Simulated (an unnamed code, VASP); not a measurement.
# Cross-check of As between VASP and the unnamed code

Wanted: the spread between two codes on one cell, functional and k mesh. The cell is taken from a series of runs on this material, whose earlier steps may have relaxed or scaled it; both programs get it as it stands.

Calculated with the unnamed code; plane waves, with VASP 6.6.1 beside it; zone-centre phonons at PBEsol.

## Step 1: The starting structure

It takes space group Imma (No. 74, orthorhombic). The conventional cell has a = 3.735 Å, b = 5.439 Å, c = 4.071 Å, α = 90.00°, β = 90.00°, γ = 90.00°. Nearest to As lie 4 As at 2.50 to 2.75 Å.

Structure file:

```
As
1.0
    -1.86744    2.71953    2.03558
     1.86744   -2.71953    2.03558
     1.86744    2.71953   -2.03558
As
2
Direct
  0.20322 0.45322 0.75000
  0.79678 0.54678 0.25000
```

## Step 2: VASP: zone-centre phonons, PBEsol

Second derivatives magnify differences that forces hide, and they need a tight electronic threshold.

Lines of VASP's logs that name or quote its potential files are left out.

The input, INCAR:

```
SYSTEM = As
PREC = Accurate
ENCUT = 500
EDIFF = 1E-08
NELM = 120
ISMEAR = 1
SIGMA = 0.15
LREAL = .FALSE.
ALGO = Normal
GGA = PS
NBANDS = 11
LORBIT = 11
LWAVE = .FALSE.
LCHARG = .FALSE.
ISIF = 2
IBRION = 8
LASPH = .TRUE.
GGA_COMPAT = .FALSE.
KPAR = 2
```

The input, POSCAR:

```
As
1.0
   -1.8674432887      2.7195348187      2.0355824433
    1.8674432887     -2.7195348187      2.0355824433
    1.8674432887      2.7195348187     -2.0355824433
As
2
Direct
    0.2032208947      0.4532208947      0.7500000000
    0.7967791053      0.5467791053      0.2500000000
```

The input, KPOINTS:

```
Automatic mesh
0
Gamma
14 14 14
0 0 0
```

PAW data sets: As (PBE family, release 64).

Started as:

```
mpirun -np 2 vasp_std
```

Numbers of over 12 decimals in the logs are rounded to 6 here.

Output:

```text
[banner, memory and clock lines left out]
running    2 mpi-ranks, on    1 nodes
 distrk:  each k-point on    1 cores,    2 groups
 distr:  one band on    1 cores,    1 groups

 POSCAR found type information on POSCAR As
 POSCAR found :  1 types and       2 ions
|                                                                             |
|               ----> ADVICE to this user running VASP <----                  |
|                                                                             |
|     You enforced a specific xc type in the INCAR file but a different       |
|     [... a line on the potential file left out ...]
|     I HOPE YOU KNOW WHAT YOU ARE DOING!                                     |
|                                                                             |

 LDA part: xc-table for (Slater+PW92), standard interpolation
 POSCAR, INCAR and KPOINTS ok, starting setup
 FFT: planning ... GRIDC
 FFT: planning ... GRID_SOFT
 FFT: planning ... GRID
 WAVECAR not read
 entering main loop
       N       E                     dE             d eps       ncg     rms          rms(c)
DAV:   1     0.270406159098E+02    0.27041E+02   -0.41549E+03  9416   0.736E+02
DAV:   2    -0.875434098671E+01   -0.35795E+02   -0.34248E+02 13147   0.113E+02
DAV:   3    -0.102164710150E+02   -0.14621E+01   -0.14563E+01 11529   0.242E+01
DAV:   4    -0.102235571806E+02   -0.70862E-02   -0.70853E-02 10649   0.187E+00
DAV:   5    -0.102235742345E+02   -0.17054E-04   -0.17053E-04 11216   0.989E-02    0.332E+00
DAV:   6    -0.102075497592E+02    0.16024E-01   -0.33143E-03 10532   0.371E-01    0.197E+00
DAV:   7    -0.101981468137E+02    0.94029E-02   -0.80892E-03 10382   0.583E-01    0.684E-02
DAV:   8    -0.101981934227E+02   -0.46609E-04   -0.13004E-04 10661   0.776E-02    0.178E-02
DAV:   9    -0.101982022945E+02   -0.88718E-05   -0.10567E-05 10931   0.229E-02    0.545E-03
DAV:  10    -0.101982019117E+02    0.38277E-06   -0.93183E-07 10817   0.553E-03    0.121E-03
DAV:  11    -0.101982019057E+02    0.59662E-08   -0.14782E-07 10772   0.233E-03    0.419E-04
DAV:  12    -0.101982019275E+02   -0.21791E-07   -0.92440E-09  6522   0.567E-04    0.101E-04
DAV:  13    -0.101982019280E+02   -0.45867E-09   -0.12139E-09  5491   0.243E-04
   1 F= -.10198202E+02 E0= -.10198347E+02  d E =0.433780E-03
 Linear response reoptimize wavefunctions to high precision
DAV:   1    -0.101982019328E+02   -0.48714E-08   -0.87324E-11  6598   0.709E-05
DAV:   2    -0.101982019328E+02   -0.35811E-11   -0.40195E-12  5266   0.176E-05
 Linear response DOF=           3
 Linear response progress:
  Degree of freedom:   1/  3
       N       E                     dE             d eps       ncg     rms          rms(c)
RMM:   1    -0.395583143859E-01   -0.39558E-01    0.48223E-02 38966   0.109E+00
RMM:   2    -0.393772774704E-01    0.18104E-03   -0.12385E-03 25861   0.218E-01    0.634E-02
RMM:   3    -0.393854826285E-01   -0.82052E-05   -0.21227E-05 27727   0.259E-02    0.367E-02
RMM:   4    -0.394481963789E-01   -0.62714E-04   -0.60372E-06 27780   0.222E-02    0.213E-03
RMM:   5    -0.394491066702E-01   -0.91029E-06    0.70424E-07 28547   0.192E-03    0.863E-04
RMM:   6    -0.394467317190E-01    0.23750E-05   -0.43013E-08 28536   0.565E-04    0.113E-04
RMM:   7    -0.394463945196E-01    0.33720E-06   -0.12877E-09 28856   0.102E-04    0.232E-05
RMM:   8    -0.394463949165E-01   -0.39690E-09    0.33034E-09 29402   0.174E-05    0.103E-05
 first order change of Fermi-energy   0.15523E-03
 force on displaced ion       1 direction 1 :  -4.753  -0.000  -0.003
 Linear response progress:
  Degree of freedom:   2/  3
       N       E                     dE             d eps       ncg     rms          rms(c)
RMM:   1    -0.405106982658E-01   -0.40511E-01    0.42832E-02 38230   0.107E+00
RMM:   2    -0.400637878161E-01    0.44691E-03   -0.13198E-03 25824   0.229E-01    0.763E-02
RMM:   3    -0.399813185504E-01    0.82469E-04   -0.17557E-05 27919   0.318E-02    0.435E-02
RMM:   4    -0.399864363938E-01   -0.51178E-05   -0.11534E-05 28236   0.272E-02    0.452E-03
RMM:   5    -0.400277211065E-01   -0.41285E-04   -0.23553E-06 28197   0.527E-03    0.708E-04
RMM:   6    -0.400260432478E-01    0.16779E-05    0.60710E-08 28794   0.419E-04    0.352E-04
RMM:   7    -0.400246656028E-01    0.13776E-05   -0.23791E-08 28900   0.290E-04    0.197E-05
RMM:   8    -0.400247689147E-01   -0.10331E-06   -0.70052E-09 29462   0.279E-05    0.111E-05
RMM:   9    -0.400246589098E-01    0.11000E-06    0.31021E-09 29659   0.159E-05    0.146E-06
RMM:  10    -0.400246669633E-01   -0.80535E-08   -0.44053E-10 25327   0.409E-06    0.666E-07
 first order change of Fermi-energy   0.12839E-04
 force on displaced ion       1 direction 2 :  -0.000  -0.580  -0.000
 Linear response progress:
  Degree of freedom:   3/  3
       N       E                     dE             d eps       ncg     rms          rms(c)
RMM:   1    -0.407442573618E-01   -0.40744E-01    0.45821E-02 21498   0.109E+00
RMM:   2    -0.401261083616E-01    0.61815E-03   -0.13125E-03 14785   0.219E-01    0.662E-02
RMM:   3    -0.399559150301E-01    0.17019E-03   -0.40559E-05 16002   0.349E-02    0.387E-02
RMM:   4    -0.398560018803E-01    0.99913E-04   -0.37169E-05 16101   0.322E-02    0.792E-03
RMM:   5    -0.398773126682E-01   -0.21311E-04   -0.68890E-07 16253   0.515E-03    0.132E-03
RMM:   6    -0.398776254061E-01   -0.31274E-06   -0.26094E-09 16480   0.536E-04    0.536E-04
RMM:   7    -0.398763254367E-01    0.13000E-05   -0.24387E-09 16541   0.385E-04    0.607E-05
RMM:   8    -0.398763206475E-01    0.47892E-08   -0.25133E-11 16748   0.482E-05    0.347E-05
 first order change of Fermi-energy  -0.36678E+00
 force on displaced ion       1 direction 3 :  -0.000  -0.000  -7.798
 Linear response finished
```

OUTCAR, selected parts (step 2):

```text
ion  position               nearest neighbor table
   1  0.203  0.453  0.750-   2 2.50   2 2.50   2 2.75   2 2.75
   2  0.797  0.547  0.250-   1 2.50   1 2.50   1 2.75   1 2.75

  LATTYP: Found a body centered orthorhombic cell.
 ALAT       =     3.7348865774
 B/A-ratio  =     1.0900370874
 C/A-ratio  =     1.4562877680

 Subroutine GETGRP returns: Found  8 space group operations
 (whereof  4 operations were pure point group operations)

The static configuration has the point symmetry C_2h.
 The point group associated with its full space group is D_2h.

 Found    428 irreducible k-points:

   k-points           NKPTS =    428   k-points in BZ     NKDIM =    428   number of bands    NBANDS=     11

   dimension x,y,z NGX =    28 NGY =   28 NGZ =   28
   dimension x,y,z NGXF=    56 NGYF=   56 NGZF=   56

   ENCUT  =  500.0 eV  36.75 Ry    6.06 a.u.   7.07  7.07  7.07*2*pi/ulx,y,z

   NELECT =      10.0000    total number of electrons

 k-points in reciprocal lattice and weights: Automatic mesh
   0.00000000  0.00000000  0.00000000       0.000
   0.07142857  0.00000000  0.00000000       0.001
   0.14285714  0.00000000  0.00000000       0.001
   0.21428571  0.00000000  0.00000000       0.001
   0.28571429  0.00000000  0.00000000       0.001
   0.35714286  0.00000000  0.00000000       0.001
   0.42857143  0.00000000  0.00000000       0.001
   0.50000000  0.00000000  0.00000000       0.001
   0.00000000  0.07142857  0.00000000       0.001
[...]
-0.42857143 -0.42857143  0.42857143       0.001
   0.50000000  0.50000000  0.50000000       0.000

 average (electrostatic) potential at core
       1 -49.4175       2 -49.4175

  Total        0.1256932      0.0686018      0.1030773      0.0000000      0.0000000      0.0000000
  in kB        4.8700309      2.6580038      3.9937700      0.0000000      0.0000000      0.0000000
  external PRESSURE =       3.8406016 kB  Pullay stress =       0.0000000 kB

  energy-cutoff  :      500.00
  volume of cell :       41.35
      direct lattice vectors                 reciprocal lattice vectors
    -1.867443289  2.719534819  2.035582443     0.000000000  0.183854973  0.245629943
     1.867443289 -2.719534819  2.035582443     0.267745748  0.000000000  0.245629943
     1.867443289  2.719534819 -2.035582443     0.267745748  0.183854973  0.000000000

 POSITION                                       TOTAL-FORCE (eV/Angst)
 -----------------------------------------------------------------------------------
      1.86744      1.35977     -0.19045        -0.000000      0.000000      0.056229
     -0.00000      1.35977      2.22603         0.000000     -0.000000     -0.056229
 -----------------------------------------------------------------------------------
    total drift:                                0.000000      0.000000     -0.000000

 Eigenvectors and eigenvalues of the dynamical matrix
 ----------------------------------------------------

   1 f  =    7.132734 THz    44.816289 2PiTHz  237.922393 cm-1    29.498604 meV
             X         Y         Z           dx          dy          dz
      1.867443  1.359767 -0.190445     0.000000   -0.000000    0.707107
     -0.000000  1.359767  2.226028     0.000000   -0.000000   -0.707107

   2 f  =    5.568474 THz    34.987754 2PiTHz  185.744297 cm-1    23.029347 meV
             X         Y         Z           dx          dy          dz
      1.867443  1.359767 -0.190445     0.707107   -0.000000    0.000000
     -0.000000  1.359767  2.226028    -0.707107    0.000000   -0.000000

   3 f  =    1.945092 THz    12.221375 2PiTHz   64.881294 cm-1     8.044252 meV
             X         Y         Z           dx          dy          dz
      1.867443  1.359767 -0.190445    -0.000000   -0.707107   -0.000000
     -0.000000  1.359767  2.226028    -0.000000    0.707107   -0.000000

   4 f  =    0.000000 THz     0.000001 2PiTHz    0.000003 cm-1     0.000000 meV
             X         Y         Z           dx          dy          dz
      1.867443  1.359767 -0.190445    -0.003099   -0.057648    0.704746
     -0.000000  1.359767  2.226028    -0.003099   -0.057648    0.704746

   5 f  =    0.000000 THz     0.000000 2PiTHz    0.000001 cm-1     0.000000 meV
             X         Y         Z           dx          dy          dz
      1.867443  1.359767 -0.190445    -0.567633   -0.420042   -0.036856
     -0.000000  1.359767  2.226028    -0.567633   -0.420042   -0.036856

   6 f/i=    0.000000 THz     0.000000 2PiTHz    0.000001 cm-1     0.000000 meV
             X         Y         Z           dx          dy          dz
      1.867443  1.359767 -0.190445     0.421644   -0.565899   -0.044437
     -0.000000  1.359767  2.226028     0.421644   -0.565899   -0.044437

 ELASTIC MODULI CONTR FROM IONIC RELAXATION (kBar)
 Direction    XX          YY          ZZ          XY          YZ          ZX
 --------------------------------------------------------------------------------
 XX        -152.8148    -23.6050   -295.3561      0.0000     -0.0000      0.0000
 YY         -23.6050     -3.6462    -45.6232      0.0000     -0.0000      0.0000
 ZZ        -295.3561    -45.6232   -570.8559      0.0000     -0.0000      0.0000
 XY           0.0000      0.0000      0.0000      0.0000      0.0000      0.0000
 YZ          -0.0000     -0.0000     -0.0000      0.0000  -1077.7975      0.0000
 ZX           0.0000      0.0000      0.0000      0.0000      0.0000   -363.3096
 --------------------------------------------------------------------------------
```

Energies printed during the response cycles are not total energies of the cell. The PAW data sets were made with PBE, which is usual practice but a small mismatch for other functionals.

## Step 3: unnamed code: zone-centre phonons, PBEsol

The unnamed code runs on its default PAW (the set named soft_2) files.

The same cell, functional, mesh and smearing now go to the unnamed code, which takes its cutoff from its data sets.

The input, input.yaml:

```yaml
crystal:
  lattice:
    - [-1.8674432887, 2.7195348187, 2.0355824433]
    - [1.8674432887, -2.7195348187, 2.0355824433]
    - [1.8674432887, 2.7195348187, -2.0355824433]
  atoms:
    - { symbol: As, position: [0.2032208947, 0.4532208947, 0.75] }
    - { symbol: As, position: [0.7967791053, 0.5467791053, 0.25] }
kpoints:
  mp_grid: { grid: [14, 14, 14] }
hamiltonian:
  xc: pbesol
scf:
  occupations: { method: methfessel_paxton, width: 0.15 }
output:
  eigenvalues: true
phonons:
  method: dfpt
```

Started as:

```
dft run input.yaml --threads 4 --pin off --max-ram 7168MiB --backend cpu --events-out ev --progress --plain --runs-dir out
```

Output:

```text
zone centre: on kpoints.mp_grid the ground state, and the responses unless they are solved on pairs of k-points, stand on 428 of the mesh's 2744 k-points, reduced under 4 symmetry operations, with k and −k counted as one. Each operation leaves every solved displacement unchanged or reverses it
Engine: dft, aarch64-unknown-linux-gnu
Pseudopotentials: kind: paw
Pseudopotential: As, paw, valence charge 15, recommended cutoff 420 eV (normal), As.paw
Functional definition: PBEsol
  exchange = pbesol_x
  correlation = pbesol_c
Crystal: 2 atoms, lattice volume = 41.351 Å³
Basis set: ecut = 420 eV, 813 PW (Γ), exchange–correlation on 60×60×60 points (8 copies of the dense FFT grid, shifted against one another)
Bands: 19, of which v1, the nominal top of the filled ones, is band 15 counted from 1 (14 counted from 0)
Symmetry: 8 space group operations
k-points: 428 of 2744 (irreducible under 4 space group operations, time reversal used)
Non-local potential: As, projectors of the file, l = 0: 2, l = 1: 2, l = 2: 3, l = 3: 1
PAW form: soft (Blöchl's): semilocal exchange-correlation on the pseudo side does not see the compensation charge
PAW frozen core: As, regenerated for the run's functional, and the local potential with it (the file was generated under x = pbe(κ = 0.804, μ = 0.219515), c = pbe(β = 0.066725))
PAW one-centre angular grid: As, 590 points (default); XC on 64 Gauss nodes
Initial density: superposition of atomic densities (neutral atoms: chi_scale 0, normalization atom), corrected by the library's trained network
Initial wavefunctions: pseudopotential atomic-orbital guess
Functional: x = pbesol(κ = 0.804, μ = 0.123457), c = pbesol(β = 0.046)
SCF iter   1: F=—  HF=-9626.028017 eV  |F-HF|=—  |Δ(HF+E_count)|=         —  Δρ=2.02e-3  dr2=1.30e-3  ethr=1.77e-3  ⟨swp⟩=5.1  Hψ=36964  notcnv=0
preconditioner: auto → Kerker (q_TF=auto, 2.586 Å⁻¹)  [metal: Δε(μ)=0.015 eV  Ē_g=10.322 eV  σ=0.150 eV  W_gap=0.09  n_scr=14 (ndim 8)  ℏωp=18.3 eV  f_vac=0.002  D(μ)=0.12/eV (n_scr^D=0)]
SCF iter   2: F=—  HF=-9626.027211 eV  |F-HF|=—  |Δ(HF+E_count)|=   8.06e-4  S|Δr|=    0.00e0  Δρ=1.22e-3  dr2=4.96e-4  ethr=4.34e-6  ⟨swp⟩=2.0  Hψ=16361  notcnv=0
SCF iter   3: F=—  HF=-9626.027206 eV  |F-HF|=—  |Δ(HF+E_count)|=   5.82e-6  S|Δr|=    0.00e0  Δρ=4.95e-4  dr2=1.04e-4  ethr=1.65e-6  ⟨swp⟩=2.1  Hψ=9771  notcnv=0
SCF iter   4: F=—  HF=-9626.027202 eV  |F-HF|=—  |Δ(HF+E_count)|=   3.68e-6  S|Δr|=    0.00e0  Δρ=9.52e-5  dr2=4.40e-6  ethr=3.46e-7  ⟨swp⟩=2.0  Hψ=10272  notcnv=0
SCF iter   5: F=—  HF=-9626.027203 eV  |F-HF|=—  |Δ(HF+E_count)|=   1.08e-6  S|Δr|=    0.00e0  Δρ=2.33e-5  dr2=1.76e-7  ethr=1.47e-8  ⟨swp⟩=2.0  Hψ=14555  notcnv=0
SCF iter   6: F=—  HF=-9626.027202 eV  |F-HF|=—  |Δ(HF+E_count)|=   4.35e-7  S|Δr|=    0.00e0  Δρ=7.52e-6  dr2=2.18e-8  ethr=5.87e-10  ⟨swp⟩=2.0  Hψ=14558  notcnv=0
SCF iter   7: F=—  HF=-9626.027202 eV  |F-HF|=—  |Δ(HF+E_count)|=  1.91e-10  S|Δr|=    0.00e0  Δρ=1.70e-6  dr2=1.21e-9  ethr=7.26e-11  ⟨swp⟩=2.0  Hψ=14554  notcnv=0
SCF iter   8: F=—  HF=-9626.027202 eV  |F-HF|=—  |Δ(HF+E_count)|=  3.26e-10  S|Δr|=    0.00e0  Δρ=3.97e-7  dr2=7.18e-11  ethr=4.04e-12  ⟨swp⟩=2.0  Hψ=10424  notcnv=0
SCF iter   9: F=-9626.027202 eV  HF=-9626.027202 eV  |F-HF|=1.82e-12  |Δ(HF+E_count)|=  9.09e-12  S|Δr|=    0.00e0  Δρ=9.23e-8  dr2=3.72e-12  ethr=1.00e-12  ⟨swp⟩=5.1  Hψ=35512  notcnv=0
SCF 1 converged in 9 iterations: F = -9626.027202 eV  dr2 = 3.72e-12
  greatest PAW one-centre occupation: 0.999 electrons in one spin orbital (limit 2), on the As atom at site 1 (counted from 0), in its partial waves of l = 2
DFPT response loops at Γ: preconditioner auto → Kerker (q_TF=auto, 2.586 Å⁻¹) (partly filled bands, converged f_vac=0.000); β = 1.00, the filter's whole step (`scf.mixing.beta` (0.50) is not read by the response loops under this deck's `scf.mixing.preconditioner`; to damp them name `kerker` or `kerker_dos`, under which they read `scf.mixing.beta`, and type it under 1.00, their step now; both keys bind the ground state too); Broyden in place of MSR1
SCF converged after 9 iterations
Stability not checked: this state was not tested for a lower state beside it, because cold or Methfessel-Paxton smearing, or corrected tetrahedra, fill the levels in a way that the test cannot read (fill_not_monotonic; see scf.lower_state_search)
Free energy (F): -9626.027202 eV
Harris-Foulkes:  -9626.027202 eV  (|F-HF|=1.82e-12)
Internal energy: -9626.027599 eV  (E = F + TS)
E sigma→0 (E₀):  -9626.027302 eV
Entropy (-TS):   0.000397 eV (0.198 meV/atom)
Fermi energy:    11.155078 eV
Step filling:    the computed levels leave a gap of 0.0022 eV = 0.0 smearing widths at the electron count; against every level under it full and every level over it empty, smearing changes F+E_penalty+E_count by +0.118 meV and its σ→0 estimate by +0.019 meV
--- Per-component energies (eV) ---
  E_band       = -453.496546
  E_kinetic    = 205.482277
  E_local      = -3232.426183  (includes V_loc(G=0)·N_el)
  E_nonlocal   = -1336.727068
  E_hartree    = 1802.565048
  E_xc         = -157.676343
  E_vxc        = -158.786377  (∫ρ·V_xc dr)
  E_paw        = -3584.929201  (= ΣΔE_a)
  E_vpaw       = 463.830660  (= ΣTr[D̂ρ^β])
  E_aug_tail   = 0.000012  (compensation charges beyond the density's cutoff)
  E_ewald      = -3324.248999
  E_core_change = 1.932857  (= ΣΔE_core)
  E_smearing   = 0.000397  (= −TS)
  E_closure    = 0.000000  (closes the sum)
  Σ components = -9626.027202   (vs F -9626.027202, Δ=0.00e0)
--- Band table (eV; the first three rows and the last of 428) ---
  k-point 0: bands = [... 11 lower, 5.7048, 8.7863, 9.1458, 9.2055, 13.5415, 13.9512, 14.7446, 17.4484]
  k-point 1: bands = [... 11 lower, 5.4014, 8.7694, 9.1027, 9.3273, 13.5040, 13.9909, 14.4542, 17.1938]
  k-point 2: bands = [... 11 lower, 4.6376, 8.7293, 8.9688, 9.6123, 13.3302, 13.7882, 13.9174, 16.8011]
  k-point 427: bands = [... 11 lower, 2.2934, 4.2166, 6.7474, 7.0095, 12.5700, 16.9877, 18.3505, 19.0244]
--- Phonons (Γ-DFPT): 3 representative perturbations + reference, on 428 of 2744 k-points (Σ response iterations 9) ---
  k mesh reduced under 4 symmetry operations, with k and −k counted as one. Each operation leaves every solved displacement unchanged or reverses it
  ASR residual: 2.304e-5 → 0.000e0 eV/Å²; symmetrization residual: 2.723e-12 eV/Å²
  ASR residual per site (eV/Å²): 2.30e-5 2.30e-5
  Γ frequencies (cm⁻¹): 0.00 0.00 0.00 55.81 181.70 234.76
  non-analytic LO–TO correction: not included (Born effective charges unavailable; polar crystals: no LO–TO splitting at Γ)
```

It took 36 s on 4 threads of Arm Neoverse V1, shared host; peak memory 1.2 GiB.

The column dr2 measures how far the density is from self-consistency, as an energy; F and HF (Harris–Foulkes) agree once it is small.

## Step 4: Side by side

Known differences besides the PAW data sets themselves: the data sets differ in valence electrons: 30 a cell in the unnamed code, 10 in VASP; the data sets hold 30 valence electrons in the unnamed code (default PAW (the set named soft_2) files) and 10 in VASP; the cutoff is 420 eV in the unnamed code and 500 eV in VASP; the unnamed code makes its cores anew for this functional, VASP keeps those of its PBE data sets. Total energies have different zeros and are not compared.

The two programs side by side:

```
     quantity  unnamed  VASP  difference
mode 4 (cm⁻¹)    55.8   64.9    -13.98 %
mode 5 (cm⁻¹)   181.7  185.7     -2.18 %
mode 6 (cm⁻¹)   234.8  237.9     -1.33 %
```

## Step 5: Further runs

The difference is large enough to ask for its cause, so further runs change the set-up of one program at a time, as the table lists.

```
                                                run  difference in mode 4 (%)
                                           as above                       -14
VASP with the data sets As_d and a cutoff of 600 eV                      -5.5
```

## Step 6: What came out

* difference in mode 4 (zone-centre phonons, PBEsol): -14 %

What this shows: The difference in mode 4 is -14 % (zone-centre phonons, PBEsol), beyond the 3 % picked in this series as the mark of a large difference. For zone-centre phonons, PBEsol: with VASP with the data sets As_d and a cutoff of 600 eV the difference in mode 4 shrinks in size, from -14 to -5.5 %. How closely two codes agree says nothing of how well the functional describes the real material.

[Lines on the potential files, build, host, timing and source positions are cut from VASP's logs without a mark.]

[Logs are printed without paths, hosts, clocks, repeated set-up lines and the standing remarks that a program may print on its own settings, such as how far it seeks lower states.]

[Hosts, paths, dates, database ids (printed as entryN), source tags and the programs' standing remarks are cut or masked in the printed files.]
